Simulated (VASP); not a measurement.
# Si (I4/mmm) in VASP: a series of runs

Runs on Si. Level: PBE. Tasks: single point.

Program: VASP 6.6.1. These are calculated values, not measurements. Logs are shortened: lines on timing, memory, paths and dates and some standing lists are left out, and cuts for length are marked.

### 1 The cell of the first run

The structure is tetragonal, space group I4/mmm (No. 139). The conventional cell has a = 6.692 Å, b = 6.692 Å, c = 3.861 Å, α = 90.00°, β = 90.00°, γ = 90.00°. Si (site symmetry m2m) has 4 Si at 2.36 to 2.39 Å within 3.1 Å.

### 2 Single point, PBE

INCAR reads:

```
SYSTEM = Si
ALGO = Normal
EDIFF = 1E-7
ENCUT = 520
GGA = PE
ISIF = 2
ISMEAR = 0
LASPH = .TRUE.
LCHARG = .TRUE.
LELF = .TRUE.
LREAL = .FALSE.
LVHAR = .TRUE.
LWAVE = .FALSE.
NBANDS = 16
NELM = 100
PREC = Accurate
SIGMA = 0.01
```

KPOINTS reads:

```
k-points
0
G
  10 10 10
  0 0 0
```

POSCAR reads:

```
Si
1.0
   -3.3457641644      3.3457641644      1.9305130028
    3.3457641644     -3.3457641644      1.9305130028
    3.3457641644      3.3457641644     -1.9305130028
Si
4
Direct
    0.1786098826      0.1786098826      0.3572197651
    0.8213901174      0.8213901174      0.6427802349
    0.1786098826      0.8213901174      0.0000000000
    0.8213901174      0.1786098826      0.0000000000
```

Potentials or basis: VASP PAW PBE potentials, release 64 (Si).

Launch:

```bash
$ cat potpaw_PBE.64/Si/POTCAR > POTCAR
$ mpirun -np 1 vasp_std > vasp.out
```

OUTCAR:

```text
SYSTEM = Si
   EDIFF = 1E-7
   ENCUT = 520
   GGA = PE
   ISIF = 2
   ISMEAR = 0
   LASPH = .TRUE.
   LREAL = .FALSE.
   NELM = 100
   PREC = Accurate

 ion  position               nearest neighbor table
   1  0.179  0.179  0.357-   2 2.36   2 2.36   3 2.39   4 2.39
   2  0.821  0.821  0.643-   1 2.36   1 2.36   4 2.39   3 2.39
   3  0.179  0.821  0.000-   4 2.36   4 2.36   2 2.39   1 2.39
   4  0.821  0.179  0.000-   3 2.36   3 2.36   2 2.39   1 2.39

  LATTYP: Found a body centered tetragonal cell.
 ALAT       =     6.6915283288
 C/A-ratio  =     0.5770021161

  Lattice vectors:

 A1 = (  -3.3457641644,   3.3457641644,   1.9305130028)
 A2 = (   3.3457641644,  -3.3457641644,   1.9305130028)
 A3 = (   3.3457641644,   3.3457641644,  -1.9305130028)

Analysis of symmetry for initial positions (statically):
=====================================================================
 Subroutine PRICEL returns:
 Original cell was already a primitive cell.

 Routine SETGRP: Setting up the symmetry group for a
 body centered tetragonal supercell.

 Subroutine GETGRP returns: Found 16 space group operations
 (whereof 16 operations were pure point group operations)
 out of a pool of 16 trial point group operations.

The static configuration has the point symmetry D_4h.

Analysis of symmetry for dynamics (positions and initial velocities):
=====================================================================
 Subroutine PRICEL returns:
 Original cell was already a primitive cell.

 Routine SETGRP: Setting up the symmetry group for a
 body centered tetragonal supercell.

 Subroutine GETGRP returns: Found 16 space group operations
 (whereof 16 operations were pure point group operations)
 out of a pool of 16 trial point group operations.

The dynamic configuration has the point symmetry D_4h.

 Subroutine INISYM returns: Found 16 space group operations
 (whereof 16 operations are pure point group operations),
 and found     1 'primitive' translations

----------------------------------------------------------------------------------------

                                     Primitive cell

  volume of cell :      86.4417

  direct lattice vectors                    reciprocal lattice vectors
    -3.345764164  3.345764164  1.930513003     0.000000000  0.149442691  0.258998515
     3.345764164 -3.345764164  1.930513003     0.149442691  0.000000000  0.258998515
     3.345764164  3.345764164 -1.930513003     0.149442691  0.149442691  0.000000000

  length of vectors
     5.110299027  5.110299027  5.110299027     0.299020649  0.299020649  0.211343880

  position of ions in fractional coordinates (direct lattice)
     0.178609883  0.178609883  0.357219765
     0.821390117  0.821390117  0.642780235
     0.178609883  0.821390117  0.000000000
     0.821390117  0.178609883  0.000000000

  ion indices of the primitive-cell ions
   primitive index   ion index
                 1           1
                 2           2
                 3           3
                 4           4

----------------------------------------------------------------------------------------

 KPOINTS: k-points

Automatic generation of k-mesh.
 Grid dimensions read from file:
 generate k-points for:   10   10   10

 Generating k-lattice:

  Cartesian coordinates                     Fractional coordinates (reciprocal lattice)
     0.000000000  0.014944269  0.025899851     0.100000000 -0.000000000  0.000000000
     0.014944269  0.000000000  0.025899851    -0.000000000  0.100000000  0.000000000
     0.014944269  0.014944269  0.000000000     0.000000000  0.000000000  0.100000000

  Length of vectors
     0.029902065  0.029902065  0.021134388

  Shift w.r.t. Gamma in fractional coordinates (k-lattice)
     0.000000000  0.000000000  0.000000000

 Subroutine IBZKPT returns following result:
 ===========================================

 Found    102 irreducible k-points:

 Following reciprocal coordinates:
            Coordinates               Weight
  0.000000  0.000000  0.000000      1.000000
  0.100000  0.000000 -0.000000      8.000000
  0.200000  0.000000 -0.000000      8.000000
  0.300000  0.000000 -0.000000      8.000000
  0.400000  0.000000 -0.000000      8.000000
  0.500000  0.000000 -0.000000      4.000000
[... 16 lines left out ...]
  0.300000  0.300000 -0.000000      8.000000
  0.400000  0.300000 -0.000000     16.000000
 [... further k-points ...]
   k-points           NKPTS =    102   k-points in BZ     NKDIM =    102   number of bands    NBANDS=     16
   number of dos      NEDOS =    301   number of ions     NIONS =      4
   total plane-waves  NPLWV =  64000
   dimension x,y,z NGX =    40 NGY =   40 NGZ =   40
   dimension x,y,z NGXF=    80 NGYF=   80 NGZF=   80
   ions per type =               4
   NGX,Y,Z   is equivalent  to a cutoff of  13.01, 13.01, 13.01 a.u.
   NGXF,Y,Z  is equivalent  to a cutoff of  26.03, 26.03, 26.03 a.u.
 SYSTEM =  Si
   PREC   = accura    normal or accurate (medium, high low for compatibility)
   ISTART =      0    job   : 0-new  1-cont  2-samecut
   ICHARG =      2    charge: 1-file 2-atom 10-const
   ISPIN  =      1    spin polarized calculation?
   LNONCOLLINEAR =      F non collinear calculations
   LSORBIT =      F    spin-orbit coupling
   LASPH  =      T    aspherical Exc in radial PAW
   ENCUT  =  520.0 eV  38.22 Ry    6.18 a.u.   9.50  9.50  9.50*2*pi/ulx,y,z
   NELM   =    100;   NELMIN=  2; NELMDL= -5     # of ELM steps
   EDIFF  = 0.1E-06   stopping-criterion for ELM
   LREAL  =      F    real-space projection
   EDIFFG = 0.1E-05   stopping-criterion for IOM
   NSW    =      0    number of steps for IOM
   IBRION =     -1    ionic relax: 0-MD 1-quasi-New 2-CG
   NFREE  =      0    steps in history (QN), initial steepest desc. (CG)
   ISIF   =      2    stress and relaxation
   ISYM   =      2    0-nonsym 1-usesym 2-fastsym
   POTIM  = 0.5000    time-step for ionic-motion
   TEBEG  =    0.0;   TEEND  =   0.0 temperature during run
   PSTRESS=    0.0 pullay stress
   NELECT =      16.0000    total number of electrons
   NUPDOWN=      -1.0000    fix difference up-down
   EMIN   =  10.00;   EMAX   =-10.00  energy-range for DOS
   EFERMI =   0.00;   METHOD = LEGACY
   ISMEAR =     0;   SIGMA  =   0.01  broadening in eV -4-tet -1-fermi 0-gaus
   EFERMI_NEDOS =   21; number of points for ismear=-14 and -15
   IALGO  =     38    algorithm
   IMIX   =      4    mixing-type and parameters
     AMIX     =   0.40;   BMIX     =  1.00
     AMIX_MAG =   1.60;   BMIX_MAG =  1.00
  volume/ion in A,a.u.               =      21.61       145.83
  Fermi-wavevector in a.u.,A,eV,Ry     =   0.932983  1.763082 11.843289  0.870457
  Thomas-Fermi vector in A             =   2.059637
   LORBIT       =      0    0 simple, 1 ext, 2 COOP (PROOUT), +10 PAW based schemes
   GGA     = PE    functional components
   LHFCALC =     F    Hartree Fock is set to
   AEXX    =    0.0000 exact exchange contribution
   IVDW    =     0    specifies the selected vdW correction
   LEPSILON=     F    determine dielectric tensor
   LRPA    =     F    only Hartree local field effects (RPA)
 non-spin polarized calculation
 Gauss-broadening in eV      SIGMA  =   0.01
  energy-cutoff  :      520.00
  volume of cell :       86.44
 maximum number of plane-waves:      2361
 NGX is ok and might be reduce to    40
   NGX = 19   NGY = 19   NGZ = 19

 number of electron      16.0000000 magnetization

 Free energy of the ion-electron system (eV)
  ---------------------------------------------------
  ext. energy  EPLUGINS =         0.00000000
  ---------------------------------------------------
  free energy    TOTEN  =       -21.29546037 eV

  energy without entropy =      -21.29546037  energy(sigma->0) =      -21.29546037

 E-fermi :   5.3441     XC(G=0):  -9.0187

 val. band max:        5.2755307757   @ k =   0.5000   0.5000   0.5000
 cond. band min:       5.6835648055   @ k =  -0.1000  -0.2000   0.1000
 fundamental gap:      0.4080340298
 Fermi energy:         5.3441196911

 k-point     1 :       0.0000    0.0000    0.0000
  band No.  band energies     occupation
      1      -6.6453      2.00000
      2      -2.4979      2.00000
      3      -0.2451      2.00000
      4      -0.2451      2.00000
      5       1.5877      2.00000
      6       3.8342      2.00000
[... 8 lines left out ...]
     15      10.8039      0.00000
     16      12.2110      0.00000

 k-point     2 :       0.1000    0.0000   -0.0000
  band No.  band energies     occupation
      1      -6.5362      2.00000
      2      -2.5200      2.00000
      3      -0.3870      2.00000
      4      -0.0919      2.00000
      5       1.6780      2.00000
      6       3.2278      2.00000
[... 8 lines left out ...]
     15      10.3418      0.00000
     16      12.7668      0.00000

 k-point     3 :       0.2000    0.0000   -0.0000
  band No.  band energies     occupation
      1      -6.2146      2.00000
      2      -2.5298      2.00000
      3      -0.7996      2.00000
      4       0.1566      2.00000
      5       1.8111      2.00000
      6       2.2064      2.00000
[... 8 lines left out ...]
     15      10.5791      0.00000
     16      12.0548      0.00000

 k-point     4 :       0.3000    0.0000   -0.0000
  band No.  band energies     occupation
      1      -5.7039      2.00000
      2      -2.4491      2.00000
      3      -1.5054      2.00000
      4      -0.0263      2.00000
      5       1.4105      2.00000
      6       1.9191      2.00000
[... 8 lines left out ...]
     15      11.6111      0.00000
     16      11.8635      0.00000
[... 324 lines left out ...]
 k-point    22 :      -0.2000    0.2000    0.0000
  band No.  band energies     occupation
      1      -6.4309      2.00000
      2      -3.2580      2.00000
      3      -0.1769      2.00000
      4      -0.0827      2.00000
      5       2.4966      2.00000
      6       3.6267      2.00000
[... 8 lines left out ...]
     15      11.2405      0.00000
     16      12.9744      0.00000

 k-point    23 :       0.3000    0.3000   -0.0000
  band No.  band energies     occupation
      1      -4.6171      2.00000
      2      -3.2508      2.00000
      3      -2.4319      2.00000
      4      -0.3475      2.00000
      5       0.9094      2.00000
      6       2.5173      2.00000
[... 8 lines left out ...]
     15      11.6564      0.00000
     16      13.1194      0.00000

 k-point    24 :       0.4000    0.3000   -0.0000
  band No.  band energies     occupation
      1      -4.9958      2.00000
      2      -3.8226      2.00000
      3      -1.7715      2.00000
      4       0.2747      2.00000
      5       1.1645      2.00000
      6       2.3766      2.00000
[... 8 lines left out ...]
     15      11.3851      0.00000
     16      12.0529      0.00000

 [... further k-points ...]
[... 5 lines left out ...]
  --------------------------------------------------------------------------------------
  -------------------------------------------------------------------------------------
  Total       -0.0368629     -0.0368629     -0.0424665      0.0000000      0.0000000     -0.0000000
  in kB       -0.6832458     -0.6832458     -0.7871075      0.0000000      0.0000000     -0.0000000
  external PRESSURE =      -0.7178664 kB  Pullay stress =       0.0000000 kB

 VOLUME and BASIS-vectors are now :
 -----------------------------------------------------------------------------
  energy-cutoff  :      520.00
  volume of cell :       86.44
      direct lattice vectors                 reciprocal lattice vectors
    -3.345764164  3.345764164  1.930513003     0.000000000  0.149442691  0.258998515
     3.345764164 -3.345764164  1.930513003     0.149442691  0.000000000  0.258998515
     3.345764164  3.345764164 -1.930513003     0.149442691  0.149442691  0.000000000

 POSITION                                       TOTAL-FORCE (eV/Angst)
 -----------------------------------------------------------------------------------
      1.19517      1.19517      0.00000         0.000205      0.000205     -0.000000
      2.15059      2.15059      1.93051        -0.000205     -0.000205      0.000000
      2.15059     -2.15059      1.93051        -0.000205      0.000205     -0.000000
     -2.15059      2.15059      1.93051         0.000205     -0.000205     -0.000000
 -----------------------------------------------------------------------------------
    total drift:                                0.000000      0.000000     -0.000000

  FREE ENERGIE OF THE ION-ELECTRON SYSTEM (eV)
  ---------------------------------------------------
  free  energy   TOTEN  =       -21.2954603674 eV

  energy  without entropy=      -21.2954603674  energy(sigma->0) =      -21.29546037
```

Wall time 3.3 min (1 thread of Intel Xeon 8259CL, shared host); peak memory 0.29 GiB.

Results:

| Property | Result |
| --- | --- |
| Free energy | -21.2955 eV |
| Pressure | -0.1 GPa |
| Band gap on the k mesh | 0.41 eV (least direct gap 0.44 eV) |

### 3 Single point, PBE

INCAR reads:

```
SYSTEM = Si
ALGO = Normal
EDIFF = 1E-6
ENCUT = 520
GGA = PE
ISIF = 2
ISMEAR = 0
LASPH = .TRUE.
LCHARG = .FALSE.
LREAL = .FALSE.
LWAVE = .FALSE.
NBANDS = 16
NELM = 60
PREC = Accurate
SIGMA = 0.01
```

KPOINTS is that of step 2.

POSCAR, as its differences from that of step 2:

```diff
@@ -8,4 +8,4 @@
 Direct
-    0.1786098826      0.1786098826      0.3572197651
-    0.8213901174      0.8213901174      0.6427802349
+    0.1786098826      0.1786098826      0.3572197652
+    0.8213901174      0.8213901174      0.6427802348
     0.1786098826      0.8213901174      0.0000000000
```

Potentials or basis: VASP PAW PBE potentials, release 64 (Si).

Launch:

```bash
$ cat potpaw_PBE.64/Si/POTCAR > POTCAR
$ mpirun -np 1 vasp_std > vasp.out
```

Wall time 3.6 min (1 thread of Intel Xeon 8259CL, shared host); peak memory 0.28 GiB.

It converged, with:

```yaml
Free_energy: -21.2955 eV
Pressure: -0.1 GPa
Band_gap_on_the_k_mesh: 0.41 eV (least direct gap 0.44 eV)
```

Levels at points of the mesh, in eV from the valence-band top:
```
           k point  band 4  band 5  band 6  band 7  band 8  band 9  band 10  band 11  band 12  band 13
(0.00, 0.00, 0.00)   -5.52   -3.69   -1.44   -1.44   -0.54    1.46     1.57     1.57     2.34     2.34
(0.50, 0.00, 0.00)   -6.08   -4.26   -3.41   -2.32   -1.40    0.90     2.36     3.05     3.50     4.14
(0.50, 0.50, 0.00)   -4.92   -2.78   -1.94   -1.83   -1.57    1.65     1.95     1.97     3.94     4.31
(0.50, 0.50, 0.50)   -4.89   -2.86   -0.20    0.00    0.00    0.44     3.04     3.46     4.02     4.48
```

A k mesh can miss the band edges.

### 4 Single point, PBE

INCAR reads:

```
PREC = Accurate
ENCUT = 520
EDIFF = 1E-6
ISMEAR = 0
SIGMA = 0.01
LREAL = F
LASPH = T
NELM = 60
ALGO = Normal
ISIF = 2
LWAVE = F
LCHARG = F
GGA = PE
NBANDS = 16
```

KPOINTS reads:

```
Automatic mesh
0
Gamma
  10 10 10
```

POSCAR is that of step 3.

Launch:

```bash
$ cat potpaw_PBE.64/Si/POTCAR > POTCAR
$ mpirun -np 1 vasp_std > vasp.out
```

It took 2.9 min on 1 thread of Intel Xeon 8259CL, shared host; peak memory 0.28 GiB.

The run converged. Its results:

```yaml
Free_energy: -21.2955 eV
Pressure: -0.1 GPa
Band_gap_on_the_k_mesh: 0.41 eV (least direct gap 0.44 eV)
```

Levels at points of the mesh, in eV from the valence-band top:
```tsv
k point	band 5	band 6	band 7	band 8	band 9	band 10	band 11	band 12
(0.00, 0.00, 0.00)	-3.69	-1.44	-1.44	-0.54	1.46	1.57	1.57	2.34
(0.50, 0.00, 0.00)	-4.26	-3.41	-2.32	-1.40	0.90	2.36	3.05	3.50
(0.50, 0.50, 0.00)	-2.78	-1.94	-1.83	-1.57	1.65	1.95	1.97	3.94
(0.50, 0.50, 0.50)	-2.86	-0.20	0.00	0.00	0.44	3.04	3.46	4.02
```

A k mesh can miss the band edges.
